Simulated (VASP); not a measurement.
SrGe2Ir2, 5 atoms in the cell. It takes space group I4/mmm (No. 139, tetragonal). The conventional cell has a = 4.204 Å, b = 4.204 Å, c = 10.802 Å, α = 90.00°, β = 90.00°, γ = 90.00°. Around Ir (site symmetry -4m2) lie 4 Ge at 2.46 Å. Around Sr (site symmetry 4/mmm) lie 8 Ge at 3.29 Å and 8 Ir at 3.42 Å. Around Ge (site symmetry 4mm) lie 4 Ir at 2.46 Å. The cell comes from a database or a generator and needn't be the stable form of this composition.

```yaml
Program: VASP 6.6.1
Task: single point
Functional: PBEsol
Potentials_or_basis: VASP PAW PBE potentials, release 64 (Ir, Sr_sv, Ge_d)
Cutoff: 520 eV
k_mesh: 9 × 9 × 9
Occupations: gaussian, width 0.1 eV
Spin: no spin polarisation
Further_INCAR_settings: ALGO = Normal; EDIFF = 1e-06; NBANDS = 36
```

Potentials or basis: VASP PAW PBE potentials, release 64 (Ir, Sr_sv, Ge_d).

Launch:

```console
$ cat potpaw_PBE.64/Ir/POTCAR potpaw_PBE.64/Sr_sv/POTCAR potpaw_PBE.64/Ge_d/POTCAR > POTCAR
$ mpirun -np 1 vasp_std > vasp.out
```

Hardware: 1 thread of Intel(R) Xeon(R) 6975P-C (Granite Rapids) (shared host).

Task: How long does it take, and how much memory?

Result: Wall time 5 min on 1 thread of Intel(R) Xeon(R) 6975P-C (Granite Rapids) (shared host), peak memory 0.48 GiB. Counts: scf iterations 14, k points 75.
